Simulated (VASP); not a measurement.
# HfOs (Pm-3m) in VASP: single point with r2SCAN

Aim: the single point of HfOs with r2SCAN.

Everything below comes from runs of VASP 6.6.1. Logs are shortened: lines on timing, memory, paths and dates and some standing lists are left out, and cuts for length are marked.

### 1 Starting point

The structure is cubic, space group Pm-3m (No. 221). Conventional cell: a = 3.239 Å, b = 3.239 Å, c = 3.239 Å, α = 90.00°, β = 90.00°, γ = 90.00°. Hf (site symmetry m-3m) is surrounded by 8 Os at 2.81 Å. Os (site symmetry m-3m) has 8 Hf at 2.81 Å as nearest neighbours.

### 2 Single point, r2SCAN

The input, POSCAR:

```
HfOs
1.0
    3.2390000000      0.0000000000      0.0000000000
    0.0000000000      3.2390000000      0.0000000000
    0.0000000000      0.0000000000      3.2390000000
Hf Os
1 1
Direct
    0.0000000000      0.0000000000      0.0000000000
    0.5000000000      0.5000000000      0.5000000000
```

The input, INCAR.step1:

```
SYSTEM = HfOs
PREC     = Accurate       ! precision mode
ENCUT    = 520            ! plane-wave cutoff, eV
ISMEAR   = 0              ! smearing method
SIGMA    = 0.05           ! smearing width, eV
LREAL    = .FALSE.        ! projectors in reciprocal space
LASPH    = .TRUE.         ! aspherical terms in the spheres
NELM     = 60             ! most SCF steps
NBANDS   = 16             ! bands
GGA      = PE             ! functional
ALGO     = Normal         ! electronic algorithm
EDIFF    = 1E-4           ! SCF threshold, eV
LWAVE    = .TRUE.         ! write WAVECAR
LCHARG   = .FALSE.        ! write CHGCAR
```

The input, INCAR.step2:

```
SYSTEM = HfOs
PREC     = Accurate       ! precision mode
ENCUT    = 520            ! plane-wave cutoff, eV
EDIFF    = 1E-6           ! SCF threshold, eV
ISMEAR   = 0              ! smearing method
SIGMA    = 0.05           ! smearing width, eV
LREAL    = .FALSE.        ! projectors in reciprocal space
LASPH    = .TRUE.         ! aspherical terms in the spheres
NELM     = 60             ! most SCF steps
ALGO     = Normal         ! electronic algorithm
ISIF     = 2              ! what is computed and relaxed
LWAVE    = .FALSE.        ! write WAVECAR
LCHARG   = .FALSE.        ! write CHGCAR
METAGGA  = R2SCAN         ! meta-GGA
LMIXTAU  = .TRUE.       
NBANDS   = 16             ! bands
ISTART   = 1
```

The input, KPOINTS:

```
Automatic mesh
0
G
  10 10 10
  0 0 0
```

Potentials or basis: VASP PAW PBE potentials, release 64 (Hf_pv, Os).

Command:

```sh
$ cat potpaw_PBE.64/Hf_pv/POTCAR potpaw_PBE.64/Os/POTCAR > POTCAR
$ cp INCAR.step1 INCAR
$ mpirun -np 1 vasp_std > vasp.out
$ cp INCAR.step2 INCAR
$ mpirun -np 1 vasp_std > vasp.out
```

OUTCAR:

```text
SYSTEM = HfOs
   PREC = Accurate
   ENCUT = 520
   EDIFF = 1E-6
   ISMEAR = 0
   LREAL = .FALSE.
   LASPH = .TRUE.
   NELM = 60
   ISIF = 2
   METAGGA = R2SCAN
   ISTART = 1

 ion  position               nearest neighbor table
   1  0.000  0.000  0.000-   2 2.81   2 2.81   2 2.81   2 2.81   2 2.81   2 2.81   2 2.81   2 2.81

   2  0.500  0.500  0.500-   1 2.81   1 2.81   1 2.81   1 2.81   1 2.81   1 2.81   1 2.81   1 2.81

  LATTYP: Found a simple cubic cell.
 ALAT       =     3.2390000000

  Lattice vectors:

 A1 = (   3.2390000000,   0.0000000000,   0.0000000000)
 A2 = (   0.0000000000,   3.2390000000,   0.0000000000)
 A3 = (   0.0000000000,   0.0000000000,   3.2390000000)

Analysis of symmetry for initial positions (statically):
=====================================================================
 Subroutine PRICEL returns:
 Original cell was already a primitive cell.

 Routine SETGRP: Setting up the symmetry group for a
 simple cubic supercell.

 Subroutine GETGRP returns: Found 48 space group operations
 (whereof 48 operations were pure point group operations)
 out of a pool of 48 trial point group operations.

The static configuration has the point symmetry O_h .

Analysis of symmetry for dynamics (positions and initial velocities):
=====================================================================
 Subroutine PRICEL returns:
 Original cell was already a primitive cell.

 Routine SETGRP: Setting up the symmetry group for a
 simple cubic supercell.

 Subroutine GETGRP returns: Found 48 space group operations
 (whereof 48 operations were pure point group operations)
 out of a pool of 48 trial point group operations.

The dynamic configuration has the point symmetry O_h .

 Subroutine INISYM returns: Found 48 space group operations
 (whereof 48 operations are pure point group operations),
 and found     1 'primitive' translations

----------------------------------------------------------------------------------------

                                     Primitive cell

  volume of cell :      33.9807

  direct lattice vectors                    reciprocal lattice vectors
     3.239000000  0.000000000  0.000000000     0.308737265  0.000000000  0.000000000
     0.000000000  3.239000000  0.000000000     0.000000000  0.308737265  0.000000000
     0.000000000  0.000000000  3.239000000     0.000000000  0.000000000  0.308737265

  length of vectors
     3.239000000  3.239000000  3.239000000     0.308737265  0.308737265  0.308737265

  position of ions in fractional coordinates (direct lattice)
     0.000000000  0.000000000  0.000000000
     0.500000000  0.500000000  0.500000000

  ion indices of the primitive-cell ions
   primitive index   ion index
                 1           1
                 2           2

----------------------------------------------------------------------------------------

 KPOINTS: Automatic mesh

Automatic generation of k-mesh.
 Grid dimensions read from file:
 generate k-points for:   10   10   10

 Generating k-lattice:

  Cartesian coordinates                     Fractional coordinates (reciprocal lattice)
     0.030873726  0.000000000  0.000000000     0.100000000  0.000000000  0.000000000
     0.000000000  0.030873726  0.000000000     0.000000000  0.100000000  0.000000000
     0.000000000  0.000000000  0.030873726     0.000000000  0.000000000  0.100000000

  Length of vectors
     0.030873726  0.030873726  0.030873726

  Shift w.r.t. Gamma in fractional coordinates (k-lattice)
     0.000000000  0.000000000  0.000000000

 Subroutine IBZKPT returns following result:
 ===========================================

 Found     56 irreducible k-points:

 Following reciprocal coordinates:
            Coordinates               Weight
  0.000000  0.000000  0.000000      1.000000
  0.100000  0.000000  0.000000      6.000000
  0.200000  0.000000  0.000000      6.000000
  0.300000  0.000000  0.000000      6.000000
  0.400000  0.000000  0.000000      6.000000
  0.500000  0.000000  0.000000      3.000000
[... 16 lines left out ...]
  0.200000  0.100000  0.100000     24.000000
  0.300000  0.100000  0.100000     24.000000
 [... further k-points ...]
   k-points           NKPTS =     56   k-points in BZ     NKDIM =     56   number of bands    NBANDS=     16
   number of dos      NEDOS =    301   number of ions     NIONS =      2
   total plane-waves  NPLWV =  13824
   dimension x,y,z NGX =    24 NGY =   24 NGZ =   24
   dimension x,y,z NGXF=    48 NGYF=   48 NGZF=   48
   ions per type =               1   1
   NGX,Y,Z   is equivalent  to a cutoff of  12.32, 12.32, 12.32 a.u.
   NGXF,Y,Z  is equivalent  to a cutoff of  24.64, 24.64, 24.64 a.u.
 SYSTEM =  HfOs
   PREC   = accura    normal or accurate (medium, high low for compatibility)
   ISTART =      1    job   : 0-new  1-cont  2-samecut
   ICHARG =      0    charge: 1-file 2-atom 10-const
   ISPIN  =      1    spin polarized calculation?
   LNONCOLLINEAR =      F non collinear calculations
   LSORBIT =      F    spin-orbit coupling
   LASPH  =      T    aspherical Exc in radial PAW
   ENCUT  =  520.0 eV  38.22 Ry    6.18 a.u.   6.02  6.02  6.02*2*pi/ulx,y,z
   NELM   =     60;   NELMIN=  2; NELMDL=  0     # of ELM steps
   EDIFF  = 0.1E-05   stopping-criterion for ELM
   LREAL  =      F    real-space projection
   EDIFFG = 0.1E-04   stopping-criterion for IOM
   NSW    =      0    number of steps for IOM
   IBRION =     -1    ionic relax: 0-MD 1-quasi-New 2-CG
   NFREE  =      0    steps in history (QN), initial steepest desc. (CG)
   ISIF   =      2    stress and relaxation
   ISYM   =      2    0-nonsym 1-usesym 2-fastsym
   POTIM  = 0.5000    time-step for ionic-motion
   TEBEG  =    0.0;   TEEND  =   0.0 temperature during run
   PSTRESS=    0.0 pullay stress
   NELECT =      18.0000    total number of electrons
   NUPDOWN=      -1.0000    fix difference up-down
   EMIN   =  10.00;   EMAX   =-10.00  energy-range for DOS
   EFERMI =   0.00;   METHOD = LEGACY
   ISMEAR =     0;   SIGMA  =   0.05  broadening in eV -4-tet -1-fermi 0-gaus
   EFERMI_NEDOS =   21; number of points for ismear=-14 and -15
   IALGO  =     38    algorithm
   IMIX   =      4    mixing-type and parameters
     AMIX     =   0.40;   BMIX     =  1.00
     AMIX_MAG =   1.60;   BMIX_MAG =  1.00
  volume/ion in A,a.u.               =      16.99       114.66
  Fermi-wavevector in a.u.,A,eV,Ry     =   1.324610  2.503150 23.872671  1.754592
  Thomas-Fermi vector in A             =   2.454132
   LORBIT       =      0    0 simple, 1 ext, 2 COOP (PROOUT), +10 PAW based schemes
   METAGGA = R2SCAN    functional components
   LHFCALC =     F    Hartree Fock is set to
   AEXX    =    0.0000 exact exchange contribution
   IVDW    =     0    specifies the selected vdW correction
   LEPSILON=     F    determine dielectric tensor
   LRPA    =     F    only Hartree local field effects (RPA)
 non-spin polarized calculation
 Gauss-broadening in eV      SIGMA  =   0.05
  energy-cutoff  :      520.00
  volume of cell :       33.98
 maximum number of plane-waves:       934
   NGX = 13   NGY = 13   NGZ = 13

 number of electron      18.0000003 magnetization

 Free energy of the ion-electron system (eV)
  ---------------------------------------------------
  ext. energy  EPLUGINS =         0.00000000
  ---------------------------------------------------
  free energy    TOTEN  =       -99.82539797 eV

  energy without entropy =      -99.82474004  energy(sigma->0) =      -99.82506900

 E-fermi :   7.0924     XC(G=0): -13.8411

 val. band max:        6.9100530056   @ k =   0.5000   0.4000   0.1000
 cond. band min:       7.1040043868   @ k =   0.4000   0.1000   0.0000
 fundamental gap:      0.1939513813
 Fermi energy:         7.0924363663

 k-point     1 :       0.0000    0.0000    0.0000
  band No.  band energies     occupation
      1     -24.5481      2.00000
      2     -24.5481      2.00000
      3     -24.5481      2.00000
      4      -2.4731      2.00000
      5       1.5085      2.00000
      6       1.5085      2.00000
[... 8 lines left out ...]
     15      15.3382      0.00000
     16      15.3382      0.00000

 k-point     2 :       0.1000    0.0000    0.0000
  band No.  band energies     occupation
      1     -24.5888      2.00000
      2     -24.5466      2.00000
      3     -24.5466      2.00000
      4      -2.2350      2.00000
      5       1.6203      2.00000
      6       1.6803      2.00000
[... 8 lines left out ...]
     15      14.5852      0.00000
     16      16.7161      0.00000

 k-point     3 :       0.2000    0.0000    0.0000
  band No.  band energies     occupation
      1     -24.6940      2.00000
      2     -24.5425      2.00000
      3     -24.5425      2.00000
      4      -1.5509      2.00000
      5       1.9465      2.00000
      6       2.1235      2.00000
[... 8 lines left out ...]
     15      13.2411      0.00000
     16      18.9535      0.00000

 k-point     4 :       0.3000    0.0000    0.0000
  band No.  band energies     occupation
      1     -24.8211      2.00000
      2     -24.5374      2.00000
      3     -24.5374      2.00000
      4      -0.5116      2.00000
      5       2.4507      2.00000
      6       2.5995      2.00000
[... 8 lines left out ...]
     15      12.7388      0.00000
     16      18.9514      0.00000
[... 324 lines left out ...]
 k-point    22 :       0.1000    0.1000    0.1000
  band No.  band energies     occupation
      1     -24.5950      2.00000
      2     -24.5788      2.00000
      3     -24.5788      2.00000
      4      -1.7824      2.00000
      5       1.9267      2.00000
      6       1.9267      2.00000
[... 8 lines left out ...]
     15      16.6375      0.00000
     16      16.6375      0.00000

 k-point    23 :       0.2000    0.1000    0.1000
  band No.  band energies     occupation
      1     -24.6874      2.00000
      2     -24.5796      2.00000
      3     -24.5747      2.00000
      4      -1.1464      2.00000
      5       2.2121      2.00000
      6       2.3744      2.00000
[... 8 lines left out ...]
     15      15.2513      0.00000
     16      17.8856      0.00000

 k-point    24 :       0.3000    0.1000    0.1000
  band No.  band energies     occupation
      1     -24.8099      2.00000
      2     -24.5698      2.00000
      3     -24.5698      2.00000
      4      -0.1977      2.00000
      5       2.6437      2.00000
      6       2.8077      2.00000
[... 8 lines left out ...]
     15      14.0658      0.00000
     16      18.9500      0.00000

 [... further k-points ...]

------------------------ aborting loop because EDIFF is reached ----------------------------------------

  FORCE on cell =-STRESS in cart. coord.  units (eV):
  Direction    XX          YY          ZZ          XY          YZ          ZX
  --------------------------------------------------------------------------------------
  -------------------------------------------------------------------------------------
  Total       -0.0176012     -0.0176012     -0.0176012      0.0000000      0.0000000      0.0000000
  in kB       -0.8298899     -0.8298899     -0.8298899      0.0000000      0.0000000      0.0000000
  external PRESSURE =      -0.8298899 kB  Pullay stress =       0.0000000 kB

 VOLUME and BASIS-vectors are now :
 -----------------------------------------------------------------------------
  energy-cutoff  :      520.00
  volume of cell :       33.98
      direct lattice vectors                 reciprocal lattice vectors
     3.239000000  0.000000000  0.000000000     0.308737265  0.000000000  0.000000000
     0.000000000  3.239000000  0.000000000     0.000000000  0.308737265  0.000000000
     0.000000000  0.000000000  3.239000000     0.000000000  0.000000000  0.308737265

 POSITION                                       TOTAL-FORCE (eV/Angst)
 -----------------------------------------------------------------------------------
      0.00000      0.00000      0.00000         0.000000      0.000000      0.000000
      1.61950      1.61950      1.61950         0.000000      0.000000      0.000000
 -----------------------------------------------------------------------------------
    total drift:                                0.000000      0.000000     -0.000000

  FREE ENERGIE OF THE ION-ELECTRON SYSTEM (eV)
  ---------------------------------------------------
  free  energy   TOTEN  =       -99.8253979678 eV

  energy  without entropy=      -99.8247400360  energy(sigma->0) =      -99.82506900
```

Wall time 72 s (1 thread of AMD EPYC 7R13 (Zen 3), shared host); peak memory 0.14 GiB.

Results:

| Item | Value |
| --- | --- |
| Free energy | -99.8254 eV |
| Pressure | -0.1 GPa |
| Band gap on the k mesh | none (metal or under the smearing width) |

Caveat: the PAW data sets were made with another functional, which shifts forces and pressure a little.
